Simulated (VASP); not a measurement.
# MnAl12 (Im-3) in VASP: notebook

The runs below take MnAl12 through single point, with PBEsol.

Program: VASP 6.6.1. These are calculated values, not measurements. Logs are shortened: lines on timing, memory, paths and dates and some standing lists are left out, and cuts for length are marked.

### Step 1. The cell of the first run

The structure is cubic, space group Im-3 (No. 204). The conventional cell has a = 7.404 Å, b = 7.404 Å, c = 7.404 Å, α = 90.00°, β = 90.00°, γ = 90.00°. Within 3.5 Å of Mn (site symmetry m-3) lie 12 Al at 2.64 Å. Within 3.5 Å of Al (site symmetry m) lie 1 Mn at 2.64 Å and 10 Al at 2.74 to 2.89 Å.

### Step 2. Single point, PBEsol

Input file INCAR:

```
ALGO     = Fast           # electronic algorithm
EDIFF    = 1E-7           # SCF threshold, eV
ENCUT    = 520            # plane-wave cutoff, eV
GGA      = PS             # functional
ISIF     = 2              # what is computed and relaxed
ISMEAR   = 0              # smearing method
LASPH    = T              # aspherical terms in the spheres
LCHARG   = F              # write CHGCAR
LREAL    = F              # projectors in reciprocal space
LWAVE    = F              # write WAVECAR
NBANDS   = 36             # bands
NELM     = 80             # most SCF steps
PREC     = Accurate       # precision mode
SIGMA    = 0.1            # smearing width, eV
```

Input file KPOINTS:

```
k-points
0
Gamma
  8 8 8
```

Input file POSCAR:

```
MnAl12
1.0
   -3.7020826100      3.7020826100      3.7020826100
    3.7020826100     -3.7020826100      3.7020826100
    3.7020826100      3.7020826100     -3.7020826100
Mn Al
1 12
Direct
    0.0000000000      0.0000000000      0.0000000000
    0.3048838400      0.1197056400      0.8148218000
    0.6951161600      0.8802943600      0.1851782000
    0.6951161600      0.5099379700      0.8148218000
    0.3048838400      0.4900620300      0.1851782000
    0.1197056400      0.8148218000      0.3048838400
    0.8802943600      0.1851782000      0.6951161600
    0.5099379700      0.8148218000      0.6951161600
    0.4900620300      0.1851782000      0.3048838400
    0.8148218000      0.3048838400      0.1197056400
    0.1851782000      0.6951161600      0.8802943600
    0.8148218000      0.6951161600      0.5099379700
    0.1851782000      0.3048838400      0.4900620300
```

Potentials or basis: VASP PAW PBE potentials, release 64 (Mn_pv, Al).

Started as:

```bash
$ cat potpaw_PBE.64/Mn_pv/POTCAR potpaw_PBE.64/Al/POTCAR > POTCAR
$ mpirun -np 1 vasp_std > vasp.out
```

OUTCAR:

```text
EDIFF = 1E-7
   ENCUT = 520
   GGA = PS
   ISIF = 2
   ISMEAR = 0
   LASPH = T
   LREAL = F
   NELM = 80
   PREC = Accurate

 ion  position               nearest neighbor table
   1  0.000  0.000  0.000-   4 2.64   5 2.64   8 2.64   9 2.64  12 2.64  13 2.64   2 2.64   3 2.64
                            10 2.64  11 2.64   6 2.64   7 2.64
   2  0.305  0.120  0.815-   1 2.64   5 2.74  10 2.74   6 2.74  13 2.74   8 2.74   7 2.79  11 2.79
                             9 2.79  12 2.79   4 2.89
   3  0.695  0.880  0.185-   1 2.64   4 2.74   7 2.74  11 2.74  12 2.74   9 2.74   6 2.79  10 2.79
                            13 2.79   8 2.79   5 2.89
   4  0.695  0.510  0.815-   1 2.64   3 2.74   9 2.74  13 2.74   7 2.74  10 2.74   8 2.79  12 2.79
                             6 2.79  11 2.79   2 2.89
   5  0.305  0.490  0.185-   1 2.64   2 2.74   8 2.74  12 2.74   6 2.74  11 2.74   9 2.79  13 2.79
                             7 2.79  10 2.79   3 2.89
   6  0.120  0.815  0.305-   1 2.64   9 2.74   2 2.74  10 2.74  12 2.74   5 2.74   3 2.79  11 2.79
                             4 2.79  13 2.79   8 2.89
   7  0.880  0.185  0.695-   1 2.64   8 2.74  11 2.74   3 2.74  13 2.74   4 2.74   2 2.79  10 2.79
                             5 2.79  12 2.79   9 2.89
   8  0.510  0.815  0.695-   1 2.64   7 2.74   5 2.74  13 2.74   2 2.74  11 2.74   4 2.79  12 2.79
                             3 2.79  10 2.79   6 2.89
   9  0.490  0.185  0.305-   1 2.64   6 2.74  12 2.74   4 2.74   3 2.74  10 2.74   5 2.79  13 2.79
                            11 2.79   2 2.79   7 2.89
  10  0.815  0.305  0.120-   1 2.64  13 2.74   6 2.74   2 2.74   4 2.74   9 2.74   7 2.79   3 2.79
                             8 2.79   5 2.79  12 2.89
  11  0.185  0.695  0.880-   1 2.64  12 2.74   3 2.74   7 2.74   5 2.74   8 2.74   6 2.79   2 2.79
                             9 2.79   4 2.79  13 2.89
  12  0.815  0.695  0.510-   1 2.64  11 2.74   9 2.74   5 2.74   6 2.74   3 2.74   8 2.79   4 2.79
                             2 2.79   7 2.79  10 2.89
  13  0.185  0.305  0.490-   1 2.64  10 2.74   8 2.74   4 2.74   7 2.74   2 2.74   9 2.79   5 2.79
                             3 2.79   6 2.79  11 2.89

  LATTYP: Found a body centered cubic cell.
 ALAT       =     7.4041652200

  Lattice vectors:

 A1 = (  -3.7020826100,   3.7020826100,   3.7020826100)
 A2 = (   3.7020826100,  -3.7020826100,   3.7020826100)
 A3 = (   3.7020826100,   3.7020826100,  -3.7020826100)

Analysis of symmetry for initial positions (statically):
=====================================================================
 Subroutine PRICEL returns:
 Original cell was already a primitive cell.

 Routine SETGRP: Setting up the symmetry group for a
 body centered cubic supercell.

 Subroutine GETGRP returns: Found 24 space group operations
 (whereof 24 operations were pure point group operations)
 out of a pool of 48 trial point group operations.

The static configuration has the point symmetry T_h .

Analysis of symmetry for dynamics (positions and initial velocities):
=====================================================================
 Subroutine PRICEL returns:
 Original cell was already a primitive cell.

 Routine SETGRP: Setting up the symmetry group for a
 body centered cubic supercell.

 Subroutine GETGRP returns: Found 24 space group operations
 (whereof 24 operations were pure point group operations)
 out of a pool of 48 trial point group operations.

The dynamic configuration has the point symmetry T_h .

 Subroutine INISYM returns: Found 24 space group operations
 (whereof 24 operations are pure point group operations),
 and found     1 'primitive' translations

----------------------------------------------------------------------------------------

                                     Primitive cell

  volume of cell :     202.9543

  direct lattice vectors                    reciprocal lattice vectors
    -3.702082610  3.702082610  3.702082610     0.000000000  0.135059115  0.135059115
     3.702082610 -3.702082610  3.702082610     0.135059115  0.000000000  0.135059115
     3.702082610  3.702082610 -3.702082610     0.135059115  0.135059115  0.000000000

  length of vectors
     6.412195174  6.412195174  6.412195174     0.191002432  0.191002432  0.191002432

  position of ions in fractional coordinates (direct lattice)
     0.000000000  0.000000000  0.000000000
[... 42 lines left out ...]
     0.016882389  0.016882389  0.000000000     0.000000000  0.000000000  0.125000000

  Length of vectors
     0.023875304  0.023875304  0.023875304

  Shift w.r.t. Gamma in fractional coordinates (k-lattice)
     0.000000000  0.000000000  0.000000000

 Subroutine IBZKPT returns following result:
 ===========================================

 Found     35 irreducible k-points:

 Following reciprocal coordinates:
            Coordinates               Weight
  0.000000  0.000000  0.000000      1.000000
  0.125000  0.000000  0.000000     12.000000
  0.250000  0.000000  0.000000     12.000000
  0.375000  0.000000  0.000000     12.000000
  0.500000  0.000000  0.000000      6.000000
  0.125000  0.125000  0.000000     24.000000
[... 16 lines left out ...]
  0.500000  0.500000  0.125000     12.000000
 -0.375000  0.500000  0.125000     24.000000
 [... further k-points ...]
   k-points           NKPTS =     35   k-points in BZ     NKDIM =     35   number of bands    NBANDS=     36
   number of dos      NEDOS =    301   number of ions     NIONS =     13
   total plane-waves  NPLWV = 110592
   dimension x,y,z NGX =    48 NGY =   48 NGZ =   48
   dimension x,y,z NGXF=    96 NGYF=   96 NGZF=   96
   ions per type =               1  12
   NGX,Y,Z   is equivalent  to a cutoff of  12.44, 12.44, 12.44 a.u.
   NGXF,Y,Z  is equivalent  to a cutoff of  24.89, 24.89, 24.89 a.u.
 SYSTEM =  unknown system
   PREC   = accura    normal or accurate (medium, high low for compatibility)
   ISTART =      0    job   : 0-new  1-cont  2-samecut
   ICHARG =      2    charge: 1-file 2-atom 10-const
   ISPIN  =      1    spin polarized calculation?
   LNONCOLLINEAR =      F non collinear calculations
   LSORBIT =      F    spin-orbit coupling
   LASPH  =      T    aspherical Exc in radial PAW
   ENCUT  =  520.0 eV  38.22 Ry    6.18 a.u.  11.92 11.92 11.92*2*pi/ulx,y,z
   NELM   =     80;   NELMIN=  2; NELMDL= -5     # of ELM steps
   EDIFF  = 0.1E-06   stopping-criterion for ELM
   LREAL  =      F    real-space projection
   EDIFFG = 0.1E-05   stopping-criterion for IOM
   NSW    =      0    number of steps for IOM
   IBRION =     -1    ionic relax: 0-MD 1-quasi-New 2-CG
   NFREE  =      0    steps in history (QN), initial steepest desc. (CG)
   ISIF   =      2    stress and relaxation
   ISYM   =      2    0-nonsym 1-usesym 2-fastsym
   POTIM  = 0.5000    time-step for ionic-motion
   TEBEG  =    0.0;   TEEND  =   0.0 temperature during run
   PSTRESS=    0.0 pullay stress
   NELECT =      49.0000    total number of electrons
   NUPDOWN=      -1.0000    fix difference up-down
   EMIN   =  10.00;   EMAX   =-10.00  energy-range for DOS
   EFERMI =   0.00;   METHOD = LEGACY
   ISMEAR =     0;   SIGMA  =   0.10  broadening in eV -4-tet -1-fermi 0-gaus
   EFERMI_NEDOS =   21; number of points for ismear=-14 and -15
   IALGO  =     68    algorithm
   IMIX   =      4    mixing-type and parameters
     AMIX     =   0.40;   BMIX     =  1.00
     AMIX_MAG =   1.60;   BMIX_MAG =  1.00
  volume/ion in A,a.u.               =      15.61       105.35
  Fermi-wavevector in a.u.,A,eV,Ry     =   1.019391  1.926369 14.138600  1.039158
  Thomas-Fermi vector in A             =   2.152902
   LORBIT       =      0    0 simple, 1 ext, 2 COOP (PROOUT), +10 PAW based schemes
   GGA     = PS    functional components
   LHFCALC =     F    Hartree Fock is set to
   AEXX    =    0.0000 exact exchange contribution
   IVDW    =     0    specifies the selected vdW correction
   LEPSILON=     F    determine dielectric tensor
   LRPA    =     F    only Hartree local field effects (RPA)
 non-spin polarized calculation
 RMM-DIIS sequential band-by-band and
 Gauss-broadening in eV      SIGMA  =   0.10
  energy-cutoff  :      520.00
  volume of cell :      202.95
 maximum number of plane-waves:      5594
   NGX = 23   NGY = 23   NGZ = 23

 number of electron      48.9999993 magnetization

 Free energy of the ion-electron system (eV)
  ---------------------------------------------------
  ext. energy  EPLUGINS =         0.00000000
  ---------------------------------------------------
  free energy    TOTEN  =       -60.02913142 eV

  energy without entropy =      -60.01287514  energy(sigma->0) =      -60.02100328

 E-fermi :   8.1696     XC(G=0): -10.5435

 val. band max:        8.1290247702   @ k =   0.3750   0.1250   0.1250
 cond. band min:       8.1758779166   @ k =   0.5000   0.5000   0.2500
 fundamental gap:      0.0468531465
 Fermi energy:         8.1695705221

 k-point     1 :       0.0000    0.0000    0.0000
  band No.  band energies     occupation
      1     -39.2542      2.00000
      2     -39.2542      2.00000
      3     -39.2542      2.00000
      4      -2.9034      2.00000
      5       1.8329      2.00000
      6       1.8329      2.00000
[... 925 lines left out ...]
     35      11.2422      0.00000
     36      11.8030      0.00000

 [... further k-points ...]

------------------------ aborting loop because EDIFF is reached ----------------------------------------

  FORCE on cell =-STRESS in cart. coord.  units (eV):
  Direction    XX          YY          ZZ          XY          YZ          ZX
  --------------------------------------------------------------------------------------
  -------------------------------------------------------------------------------------
  Total        1.0570608      1.0570608      1.0570608     -0.0000000      0.0000000      0.0000000
  in kB        8.3447294      8.3447294      8.3447294     -0.0000000      0.0000000      0.0000000
  external PRESSURE =       8.3447294 kB  Pullay stress =       0.0000000 kB

 VOLUME and BASIS-vectors are now :
 -----------------------------------------------------------------------------
  energy-cutoff  :      520.00
  volume of cell :      202.95
      direct lattice vectors                 reciprocal lattice vectors
    -3.702082610  3.702082610  3.702082610     0.000000000  0.135059115  0.135059115
     3.702082610 -3.702082610  3.702082610     0.135059115  0.000000000  0.135059115
     3.702082610  3.702082610 -3.702082610     0.135059115  0.135059115  0.000000000

 POSITION                                       TOTAL-FORCE (eV/Angst)
 -----------------------------------------------------------------------------------
      0.00000      0.00000      0.00000        -0.000000      0.000000     -0.000000
      2.33099      3.70208     -1.44467         0.008177      0.000000      0.005409
      1.37109     -0.00000      5.14675        -0.008177     -0.000000     -0.005409
      2.33099      3.70208      1.44467         0.008177      0.000000     -0.005409
      1.37109      0.00000      2.25741        -0.008177     -0.000000      0.005409
      3.70208     -1.44467      2.33099         0.000000      0.005409      0.008177
      0.00000      5.14675      1.37109        -0.000000     -0.005409     -0.008177
      3.70208      1.44467      2.33099        -0.000000     -0.005409      0.008177
      0.00000      2.25741      1.37109        -0.000000      0.005409     -0.008177
     -1.44467      2.33099      3.70208         0.005409      0.008177      0.000000
      5.14675      1.37109      0.00000        -0.005409     -0.008177     -0.000000
      1.44467      2.33099      3.70208        -0.005409      0.008177     -0.000000
      2.25741      1.37109      0.00000         0.005409     -0.008177     -0.000000
 -----------------------------------------------------------------------------------
    total drift:                               -0.000000      0.000000      0.000000

  FREE ENERGIE OF THE ION-ELECTRON SYSTEM (eV)
  ---------------------------------------------------
  free  energy   TOTEN  =       -60.0291314181 eV

  energy  without entropy=      -60.0128751381  energy(sigma->0) =      -60.02100328
```

Wall time 4 min (1 thread of Intel Xeon 6975P-C (Granite Rapids), shared host); peak memory 0.45 GiB.

What came out:

| Property | Result |
| --- | --- |
| Free energy | -60.0291 eV |
| Pressure | 0.8 GPa |
| Largest force | 0.010 eV/Å |
| Band gap on the k mesh | zero (an odd number of electrons rules out a gap without spin polarisation) |

Forces on the atoms (eV/Å):
```
Mn   0.000  0.000  0.000
Al   0.008  0.000  0.005
Al  -0.008  0.000 -0.005
Al   0.008  0.000 -0.005
Al  -0.008  0.000  0.005
Al   0.000  0.005  0.008
Al   0.000 -0.005 -0.008
Al   0.000 -0.005  0.008
Al   0.000  0.005 -0.008
Al   0.005  0.008  0.000
Al  -0.005 -0.008  0.000
Al  -0.005  0.008  0.000
Al   0.005 -0.008  0.000
```

Levels at points of the mesh, in eV from the Fermi level:
```tsv
k point	band 20	band 21	band 22	band 23	band 24	band 25	band 26	band 27	band 28	band 29
(0.00, 0.00, 0.00)	-0.98	-0.98	-0.88	-0.88	-0.88	0.17	1.26	1.26	3.10	3.10
(0.50, 0.00, 0.00)	-1.97	-1.42	-1.37	-0.62	-0.38	-0.34	0.33	0.39	0.74	1.23
(0.50, 0.50, 0.50)	-0.97	-0.97	-0.97	1.42	1.42	1.42	1.51	1.51	1.51	1.62
```

Caveat: the PAW data sets were made with another functional, which shifts forces and pressure a little; the run has no spin polarisation. Spin polarisation is off, so any magnetic state and its effect on volume and gap are missing.

### Step 3. Single point, PBEsol

This run uses another cell than the first one, of 15.72 Å³/atom.

Input file INCAR:

```
ALGO = Fast ; EDIFF = 1E-7
ENCUT = 520 ; GGA = PS
ISIF = 2 ; ISMEAR = 0
LASPH = True ; LCHARG = True
LELF = True ; LREAL = False
LVHAR = True ; LWAVE = False
NBANDS = 36 ; NELM = 60
PREC = Accurate ; SIGMA = 0.1
```

KPOINTS is that of step 2.

Input file POSCAR:

```
MnAl12
1.0
   -3.7109825749      3.7109825749      3.7109825749
    3.7109825749     -3.7109825749      3.7109825749
    3.7109825749      3.7109825749     -3.7109825749
Mn Al
1 12
Direct
    0.0000000000      0.0000000000      0.0000000000
    0.3048089287      0.1196587317      0.8148498030
    0.6951910713      0.8803412683      0.1851501970
    0.6951910713      0.5100408743      0.8148498030
    0.3048089287      0.4899591257      0.1851501970
    0.1196587317      0.8148498030      0.3048089287
    0.8803412683      0.1851501970      0.6951910713
    0.5100408743      0.8148498030      0.6951910713
    0.4899591257      0.1851501970      0.3048089287
    0.8148498030      0.3048089287      0.1196587317
    0.1851501970      0.6951910713      0.8803412683
    0.8148498030      0.6951910713      0.5100408743
    0.1851501970      0.3048089287      0.4899591257
```

Potentials or basis: VASP PAW PBE potentials, release 64 (Mn_pv, Al).

Started as:

```bash
$ cat potpaw_PBE.64/Mn_pv/POTCAR potpaw_PBE.64/Al/POTCAR > POTCAR
$ mpirun -np 1 vasp_std > vasp.out
```

Wall time 4 min (1 thread of Intel Xeon 6975P-C (Granite Rapids), shared host); peak memory 0.45 GiB.

Results (log left out):

- Free energy: -60.0334 eV
- Pressure: 0.1 GPa
- Band gap on the k mesh: zero (an odd number of electrons rules out a gap without spin polarisation)

Levels at points of the mesh, in eV from the Fermi level:
```
           k point  band 21  band 22  band 23  band 24  band 25  band 26  band 27  band 28
(0.00, 0.00, 0.00)    -0.98    -0.87    -0.87    -0.87     0.19     1.25     1.25     3.09
(0.50, 0.00, 0.00)    -1.41    -1.36    -0.61    -0.37    -0.34     0.32     0.39     0.74
(0.50, 0.50, 0.50)    -0.97    -0.97     1.41     1.41     1.41     1.51     1.51     1.51
```

Caveat: the PAW data sets were made with another functional, which shifts forces and pressure a little; the run has no spin polarisation.

The gap in the log of VASP goes by the Fermi energy; the results here count the filled bands.